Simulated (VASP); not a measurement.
# Al16C (a cell with a defect) in VASP: relaxation of the atoms with PBE

Aim: the relaxation of the atoms of Al16C (a cell with a defect) with PBE.

All numbers are computed with VASP 6.6.1; they aren't measurements. Logs are shortened: lines on timing, memory, paths and dates and some standing lists are left out, and cuts for length are marked.

### Step 1. The cell of the first run

The cell holds a defect, 17 atoms: a = 7.034 Å, b = 7.034 Å, c = 7.034 Å, α = 109.47°, β = 109.47°, γ = 109.47°.

### Step 2. Relaxation of the atoms, PBE

The input, INCAR:

```
PREC = Accurate ; ENCUT = 520
EDIFF = 1E-7 ; ISMEAR = -1
SIGMA = 0.5 ; LREAL = False
LASPH = True ; NELM = 120
ALGO = Normal ; ISIF = 2
LWAVE = False ; LCHARG = False
GGA = PE ; IBRION = 2
NSW = 90 ; EDIFFG = -0.02
GGA_COMPAT = False ; NELMIN = 4
```

The input, KPOINTS:

```
Automatic mesh
0
Gamma
  3 3 3
```

The input, POSCAR:

```
Al16C
1.0
   -4.0608520800      4.0608520800      4.0608520800
    4.0608520800     -4.0608520800      4.0608520800
    4.0608520800      4.0608520800     -4.0608520800
Al C
16 1
Direct
    0.0000000000      0.0000000000      0.0000000000
    0.0000000000      0.2500000000      0.7500000000
    0.0000000000      0.5000000000      0.5000000000
    0.0000000000      0.7500000000      0.2500000000
    0.2500000000      0.0000000000      0.7500000000
    0.2500000000      0.2500000000      0.5000000000
    0.2500000000      0.5000000000      0.2500000000
    0.2500000000      0.7500000000      0.0000000000
    0.5000000000      0.0000000000      0.5000000000
    0.5000000000      0.2500000000      0.2500000000
    0.5000000000      0.5000000000      0.0000000000
    0.5000000000      0.7500000000      0.7500000000
    0.7500000000      0.0000000000      0.2500000000
    0.7500000000      0.2500000000      0.0000000000
    0.7500000000      0.5000000000      0.7500000000
    0.7500000000      0.7500000000      0.5000000000
    0.5000000000      0.5000000000      0.5000000000
```

Potentials or basis: VASP PAW PBE potentials, release 64 (Al, C).

Launch:

```console
> cat potpaw_PBE.64/Al/POTCAR potpaw_PBE.64/C/POTCAR > POTCAR
> mpirun -np 1 vasp_std > vasp.out
```

OUTCAR:

```text
PREC = Accurate
   ENCUT = 520
   EDIFF = 1E-7
   ISMEAR = -1
   LREAL = False
   LASPH = True
   NELM = 120
   ISIF = 2
   GGA = PE
   IBRION = 2
   NSW = 90
   EDIFFG = -0.02
   NELMIN = 4

 ion  position               nearest neighbor table
   1  0.000  0.000  0.000-   2 2.87   4 2.87   5 2.87   6 2.87   7 2.87   8 2.87  10 2.87  13 2.87
                            14 2.87  16 2.87  15 2.87  12 2.87
   2  0.000  0.250  0.750-   1 2.87   3 2.87   5 2.87   6 2.87   7 2.87   8 2.87  11 2.87  14 2.87
                            15 2.87  13 2.87  16 2.87   9 2.87
   3  0.000  0.500  0.500-   2 2.87   4 2.87   5 2.87   6 2.87   7 2.87   8 2.87  12 2.87  15 2.87
                            16 2.87  14 2.87  13 2.87  10 2.87
   4  0.000  0.750  0.250-   1 2.87   3 2.87   5 2.87   6 2.87   7 2.87   8 2.87   9 2.87  13 2.87
                            16 2.87  15 2.87  14 2.87  11 2.87
   5  0.250  0.000  0.750-   1 2.87   2 2.87   6 2.87   8 2.87   9 2.87  10 2.87  11 2.87  12 2.87
                            14 2.87   4 2.87   3 2.87  16 2.87
   6  0.250  0.250  0.500-  17 2.03   3 2.87   5 2.87   7 2.87   9 2.87  10 2.87  11 2.87  12 2.87
                            15 2.87   2 2.87   1 2.87   4 2.87  13 2.87
   7  0.250  0.500  0.250-  17 2.03   4 2.87   6 2.87   8 2.87   9 2.87  10 2.87  11 2.87  12 2.87
                            16 2.87   3 2.87   2 2.87   1 2.87  14 2.87
   8  0.250  0.750  0.000-   1 2.87   4 2.87   5 2.87   7 2.87   9 2.87  10 2.87  11 2.87  12 2.87
                            13 2.87   3 2.87   2 2.87  15 2.87
   9  0.500  0.000  0.500-   2 2.87   5 2.87   6 2.87  10 2.87  12 2.87  13 2.87  14 2.87  15 2.87
                            16 2.87   8 2.87   7 2.87   4 2.87
  10  0.500  0.250  0.250-  17 2.03   6 2.87   7 2.87   9 2.87  11 2.87  13 2.87  14 2.87  15 2.87
                            16 2.87   3 2.87   5 2.87   8 2.87   1 2.87
  11  0.500  0.500  0.000-   4 2.87   7 2.87   8 2.87  10 2.87  12 2.87  13 2.87  14 2.87  15 2.87
                            16 2.87   6 2.87   5 2.87   2 2.87
  12  0.500  0.750  0.750-  17 2.03   5 2.87   8 2.87   9 2.87  11 2.87  13 2.87  14 2.87  15 2.87
                            16 2.87   1 2.87   7 2.87   6 2.87   3 2.87
  13  0.750  0.000  0.250-   1 2.87   2 2.87   3 2.87   4 2.87   6 2.87   9 2.87  10 2.87  14 2.87
                            16 2.87  12 2.87  11 2.87   8 2.87
  14  0.750  0.250  0.000-   1 2.87   2 2.87   3 2.87   4 2.87   7 2.87  10 2.87  11 2.87  13 2.87
                            15 2.87   9 2.87  12 2.87   5 2.87
  15  0.750  0.500  0.750-  17 2.03   2 2.87   3 2.87   4 2.87   8 2.87  11 2.87  12 2.87  14 2.87
                            16 2.87   1 2.87  10 2.87   9 2.87   6 2.87
  16  0.750  0.750  0.500-  17 2.03   2 2.87   3 2.87   4 2.87   5 2.87   9 2.87  12 2.87  13 2.87
                            15 2.87   1 2.87  11 2.87  10 2.87   7 2.87
  17  0.500  0.500  0.500-   6 2.03   7 2.03  10 2.03  12 2.03  15 2.03  16 2.03

  LATTYP: Found a body centered cubic cell.
 ALAT       =     8.1217041600

  Lattice vectors:

 A1 = (  -4.0608520800,   4.0608520800,   4.0608520800)
 A2 = (   4.0608520800,  -4.0608520800,   4.0608520800)
 A3 = (   4.0608520800,   4.0608520800,  -4.0608520800)

Analysis of symmetry for initial positions (statically):
=====================================================================
 Subroutine PRICEL returns:
 Original cell was already a primitive cell.

 Routine SETGRP: Setting up the symmetry group for a
 body centered cubic supercell.

 Subroutine GETGRP returns: Found 48 space group operations
 (whereof 12 operations were pure point group operations)
 out of a pool of 48 trial point group operations.

The static configuration has the point symmetry D_3d.
 The point group associated with its full space group is O_h .

Analysis of symmetry for dynamics (positions and initial velocities):
=====================================================================
 Subroutine PRICEL returns:
 Original cell was already a primitive cell.

 Routine SETGRP: Setting up the symmetry group for a
 body centered cubic supercell.

 Subroutine GETGRP returns: Found 48 space group operations
 (whereof 12 operations were pure point group operations)
 out of a pool of 48 trial point group operations.

The dynamic configuration has the point symmetry D_3d.
 The point group associated with its full space group is O_h .

 Subroutine INISYM returns: Found 48 space group operations
 (whereof 12 operations are pure point group operations),
 and found     1 'primitive' translations

----------------------------------------------------------------------------------------

                                     Primitive cell

  volume of cell :     267.8622

  direct lattice vectors                    reciprocal lattice vectors
    -4.060852080  4.060852080  4.060852080     0.000000000  0.123126868  0.123126868
     4.060852080 -4.060852080  4.060852080     0.123126868  0.000000000  0.123126868
     4.060852080  4.060852080 -4.060852080     0.123126868  0.123126868  0.000000000

  length of vectors
     7.033602125  7.033602125  7.033602125     0.174127687  0.174127687  0.174127687

  position of ions in fractional coordinates (direct lattice)
     0.000000000  0.000000000  0.000000000
     0.000000000  0.250000000  0.750000000
     0.000000000  0.500000000  0.500000000
     0.000000000  0.750000000  0.250000000
     0.250000000  0.000000000  0.750000000
     0.250000000  0.250000000  0.500000000
[... 9 lines left out ...]
     0.750000000  0.750000000  0.500000000
     0.500000000  0.500000000  0.500000000

  ion indices of the primitive-cell ions
   primitive index   ion index
                 1           1
                 2           2
                 3           3
                 4           4
                 5           5
                 6           6
[... 9 lines left out ...]
                16          16
                17          17

----------------------------------------------------------------------------------------

 KPOINTS: Automatic mesh

Automatic generation of k-mesh.
 Grid dimensions read from file:
 generate k-points for:    3    3    3

 Generating k-lattice:

  Cartesian coordinates                     Fractional coordinates (reciprocal lattice)
     0.000000000  0.041042289  0.041042289     0.333333333  0.000000000  0.000000000
     0.041042289  0.000000000  0.041042289     0.000000000  0.333333333  0.000000000
     0.041042289  0.041042289  0.000000000     0.000000000  0.000000000  0.333333333

  Length of vectors
     0.058042562  0.058042562  0.058042562

  Shift w.r.t. Gamma in fractional coordinates (k-lattice)
     0.000000000  0.000000000  0.000000000

 Subroutine IBZKPT returns following result:
 ===========================================

 Found      4 irreducible k-points:

 Following reciprocal coordinates:
            Coordinates               Weight
  0.000000  0.000000  0.000000      1.000000
  0.333333  0.000000  0.000000     12.000000
  0.333333  0.333333  0.000000      8.000000
 -0.333333  0.333333  0.333333      6.000000
   k-points           NKPTS =      4   k-points in BZ     NKDIM =      4   number of bands    NBANDS=     35
   number of dos      NEDOS =    301   number of ions     NIONS =     17
   total plane-waves  NPLWV = 157464
   dimension x,y,z NGX =    54 NGY =   54 NGZ =   54
   dimension x,y,z NGXF=   108 NGYF=  108 NGZF=  108
   ions per type =              16   1
   NGX,Y,Z   is equivalent  to a cutoff of  12.76, 12.76, 12.76 a.u.
   NGXF,Y,Z  is equivalent  to a cutoff of  25.53, 25.53, 25.53 a.u.
 SYSTEM =  unknown system
   PREC   = accura    normal or accurate (medium, high low for compatibility)
   ISTART =      0    job   : 0-new  1-cont  2-samecut
   ICHARG =      2    charge: 1-file 2-atom 10-const
   ISPIN  =      1    spin polarized calculation?
   LNONCOLLINEAR =      F non collinear calculations
   LSORBIT =      F    spin-orbit coupling
   LASPH  =      T    aspherical Exc in radial PAW
   ENCUT  =  520.0 eV  38.22 Ry    6.18 a.u.  13.08 13.08 13.08*2*pi/ulx,y,z
   NELM   =    120;   NELMIN=  4; NELMDL= -5     # of ELM steps
   EDIFF  = 0.1E-06   stopping-criterion for ELM
   LREAL  =      F    real-space projection
   EDIFFG = -.2E-01   stopping-criterion for IOM
   NSW    =     90    number of steps for IOM
   IBRION =      2    ionic relax: 0-MD 1-quasi-New 2-CG
   NFREE  =      1    steps in history (QN), initial steepest desc. (CG)
   ISIF   =      2    stress and relaxation
   ISYM   =      2    0-nonsym 1-usesym 2-fastsym
   POTIM  = 0.5000    time-step for ionic-motion
   TEBEG  =    0.0;   TEEND  =   0.0 temperature during run
   PSTRESS=    0.0 pullay stress
   NELECT =      52.0000    total number of electrons
   NUPDOWN=      -1.0000    fix difference up-down
   EMIN   =  10.00;   EMAX   =-10.00  energy-range for DOS
   EFERMI =   0.00;   METHOD = LEGACY
   ISMEAR =    -1;   SIGMA  =   0.50  broadening in eV -4-tet -1-fermi 0-gaus
   EFERMI_NEDOS =   21; number of points for ismear=-14 and -15
   IALGO  =     38    algorithm
   IMIX   =      4    mixing-type and parameters
     AMIX     =   0.40;   BMIX     =  1.00
     AMIX_MAG =   1.60;   BMIX_MAG =  1.00
  volume/ion in A,a.u.               =      15.76       106.33
  Fermi-wavevector in a.u.,A,eV,Ry     =   0.947921  1.791311 12.225571  0.898554
  Thomas-Fermi vector in A             =   2.076060
   LORBIT       =      0    0 simple, 1 ext, 2 COOP (PROOUT), +10 PAW based schemes
   GGA     = PE    functional components
   LHFCALC =     F    Hartree Fock is set to
   AEXX    =    0.0000 exact exchange contribution
   IVDW    =     0    specifies the selected vdW correction
   LEPSILON=     F    determine dielectric tensor
   LRPA    =     F    only Hartree local field effects (RPA)
 conjugate gradient relaxation of ions
 non-spin polarized calculation
  energy-cutoff  :      520.00
  volume of cell :      267.86
 maximum number of plane-waves:      7230
 NGX is ok and might be reduce to    54
   NGX = 27   NGY = 27   NGZ = 27

--------------------------------------- Ionic step        1  -------------------------------------------

 number of electron      52.0000001 magnetization

 Free energy of the ion-electron system (eV)
  ---------------------------------------------------
  ext. energy  EPLUGINS =         0.00000000
  ---------------------------------------------------
  free energy    TOTEN  =       -70.40896895 eV

  energy without entropy =      -65.22618370  energy(sigma->0) =      -67.81757633

------------------------ aborting loop because EDIFF is reached ----------------------------------------

  FORCE on cell =-STRESS in cart. coord.  units (eV):
  Direction    XX          YY          ZZ          XY          YZ          ZX
  --------------------------------------------------------------------------------------
  -------------------------------------------------------------------------------------
  Total        3.5015428      3.5015428      3.5015428     -0.0000000     -0.0000000      0.0000000
  in kB       20.9439466     20.9439466     20.9439466     -0.0000000     -0.0000000      0.0000000
  external PRESSURE =      20.9439466 kB  Pullay stress =       0.0000000 kB
[... 87 lines left out ...]
  energy  without entropy=      -65.3489790804  energy(sigma->0) =      -67.93931929

--------------------------------------- Ionic step        3  -------------------------------------------

 number of electron      52.0000001 magnetization

 Free energy of the ion-electron system (eV)
  ---------------------------------------------------
  ext. energy  EPLUGINS =         0.00000000
  ---------------------------------------------------
  free energy    TOTEN  =       -70.54979815 eV

  energy without entropy =      -65.36857858  energy(sigma->0) =      -67.95918837

 E-fermi :   8.1368     XC(G=0): -10.2826

 val. band max:        8.0066163305   @ k =   0.3333   0.0000   0.0000
 cond. band min:       8.2599316032   @ k =   0.3333   0.0000   0.0000
 fundamental gap:      0.2533152727
 Fermi energy:         8.1367710993

 k-point     1 :       0.0000    0.0000    0.0000
  band No.  band energies     occupation
      1      -4.9338      2.00000
      2      -2.1015      2.00000
      3       0.6083      2.00000
      4       0.6083      2.00000
      5       0.6083      2.00000
      6       1.3150      2.00000
[... 185 lines left out ...]
  FREE ENERGIE OF THE ION-ELECTRON SYSTEM (eV)
  ---------------------------------------------------
  free  energy   TOTEN  =       -70.5497981510 eV

  energy  without entropy=      -65.3685785827  energy(sigma->0) =      -67.95918837

 reached required accuracy - stopping structural energy minimisation
```

It took 4.9 min on 1 thread of Oxide Virtual Turin-like, shared host; peak memory 0.38 GiB.

What came out:

| Property | Result |
| --- | --- |
| Free energy | -70.5498 eV |
| Energy gained by relaxing | 8.3 meV/atom |
| Ionic steps | 3 |
| Pressure after relaxing | 1.3 GPa |
| Largest force after relaxing | 0.004 eV/Å |
| Band gap on the k mesh | zero (bands 26 and 27 overlap by 1.67 eV) |

Forces in eV/Å, atoms in the order of the input:
```
Al   0.000  0.000  0.000
Al   0.000  0.000  0.000
Al   0.000  0.000  0.000
Al   0.000  0.000  0.000
Al   0.000  0.000  0.000
Al   0.000  0.000  0.004
Al   0.000  0.004  0.000
Al   0.000  0.000  0.000
Al   0.000  0.000  0.000
Al   0.004  0.000  0.000
Al   0.000  0.000  0.000
Al  -0.004  0.000  0.000
Al   0.000  0.000  0.000
Al   0.000  0.000  0.000
Al   0.000 -0.004  0.000
Al   0.000  0.000 -0.004
C    0.000  0.000  0.000
```

The path:
```tsv
step	energy change (eV)	largest force (eV/Å)	pressure (GPa)
1	0.0000	0.7864	2.09
2	-0.1207	0.2851	1.57
3	-0.1408	0.0036	1.33
```

Final structure:
```
Al C
1.0
    -4.06085    4.06085    4.06085
     4.06085   -4.06085    4.06085
     4.06085    4.06085   -4.06085
Al C
16 1
Cartesian
  0.0000 0.0000 0.0000
  4.0609 2.0304 -2.0304
  4.0609 0.0000 0.0000
  4.0609 -2.0304 2.0304
  2.0304 4.0609 -2.0304
  2.0304 2.0304 -0.0622
  2.0304 -0.0622 2.0304
  2.0304 -2.0304 4.0609
  0.0000 4.0609 0.0000
  -0.0622 2.0304 2.0304
  0.0000 0.0000 4.0609
  4.1230 2.0304 2.0304
  -2.0304 4.0609 2.0304
  -2.0304 2.0304 4.0609
  2.0304 4.1230 2.0304
  2.0304 2.0304 4.1230
  2.0304 2.0304 2.0304
```

Caveat: the k points lie up to 0.36 Å⁻¹ apart, too coarse for converged energies and pressures of a metal; the highest band is partly filled, so the run has too few bands; so wide a smearing shifts energies and pressures.

The gap in the log of VASP goes by the Fermi energy; the results here count the filled bands.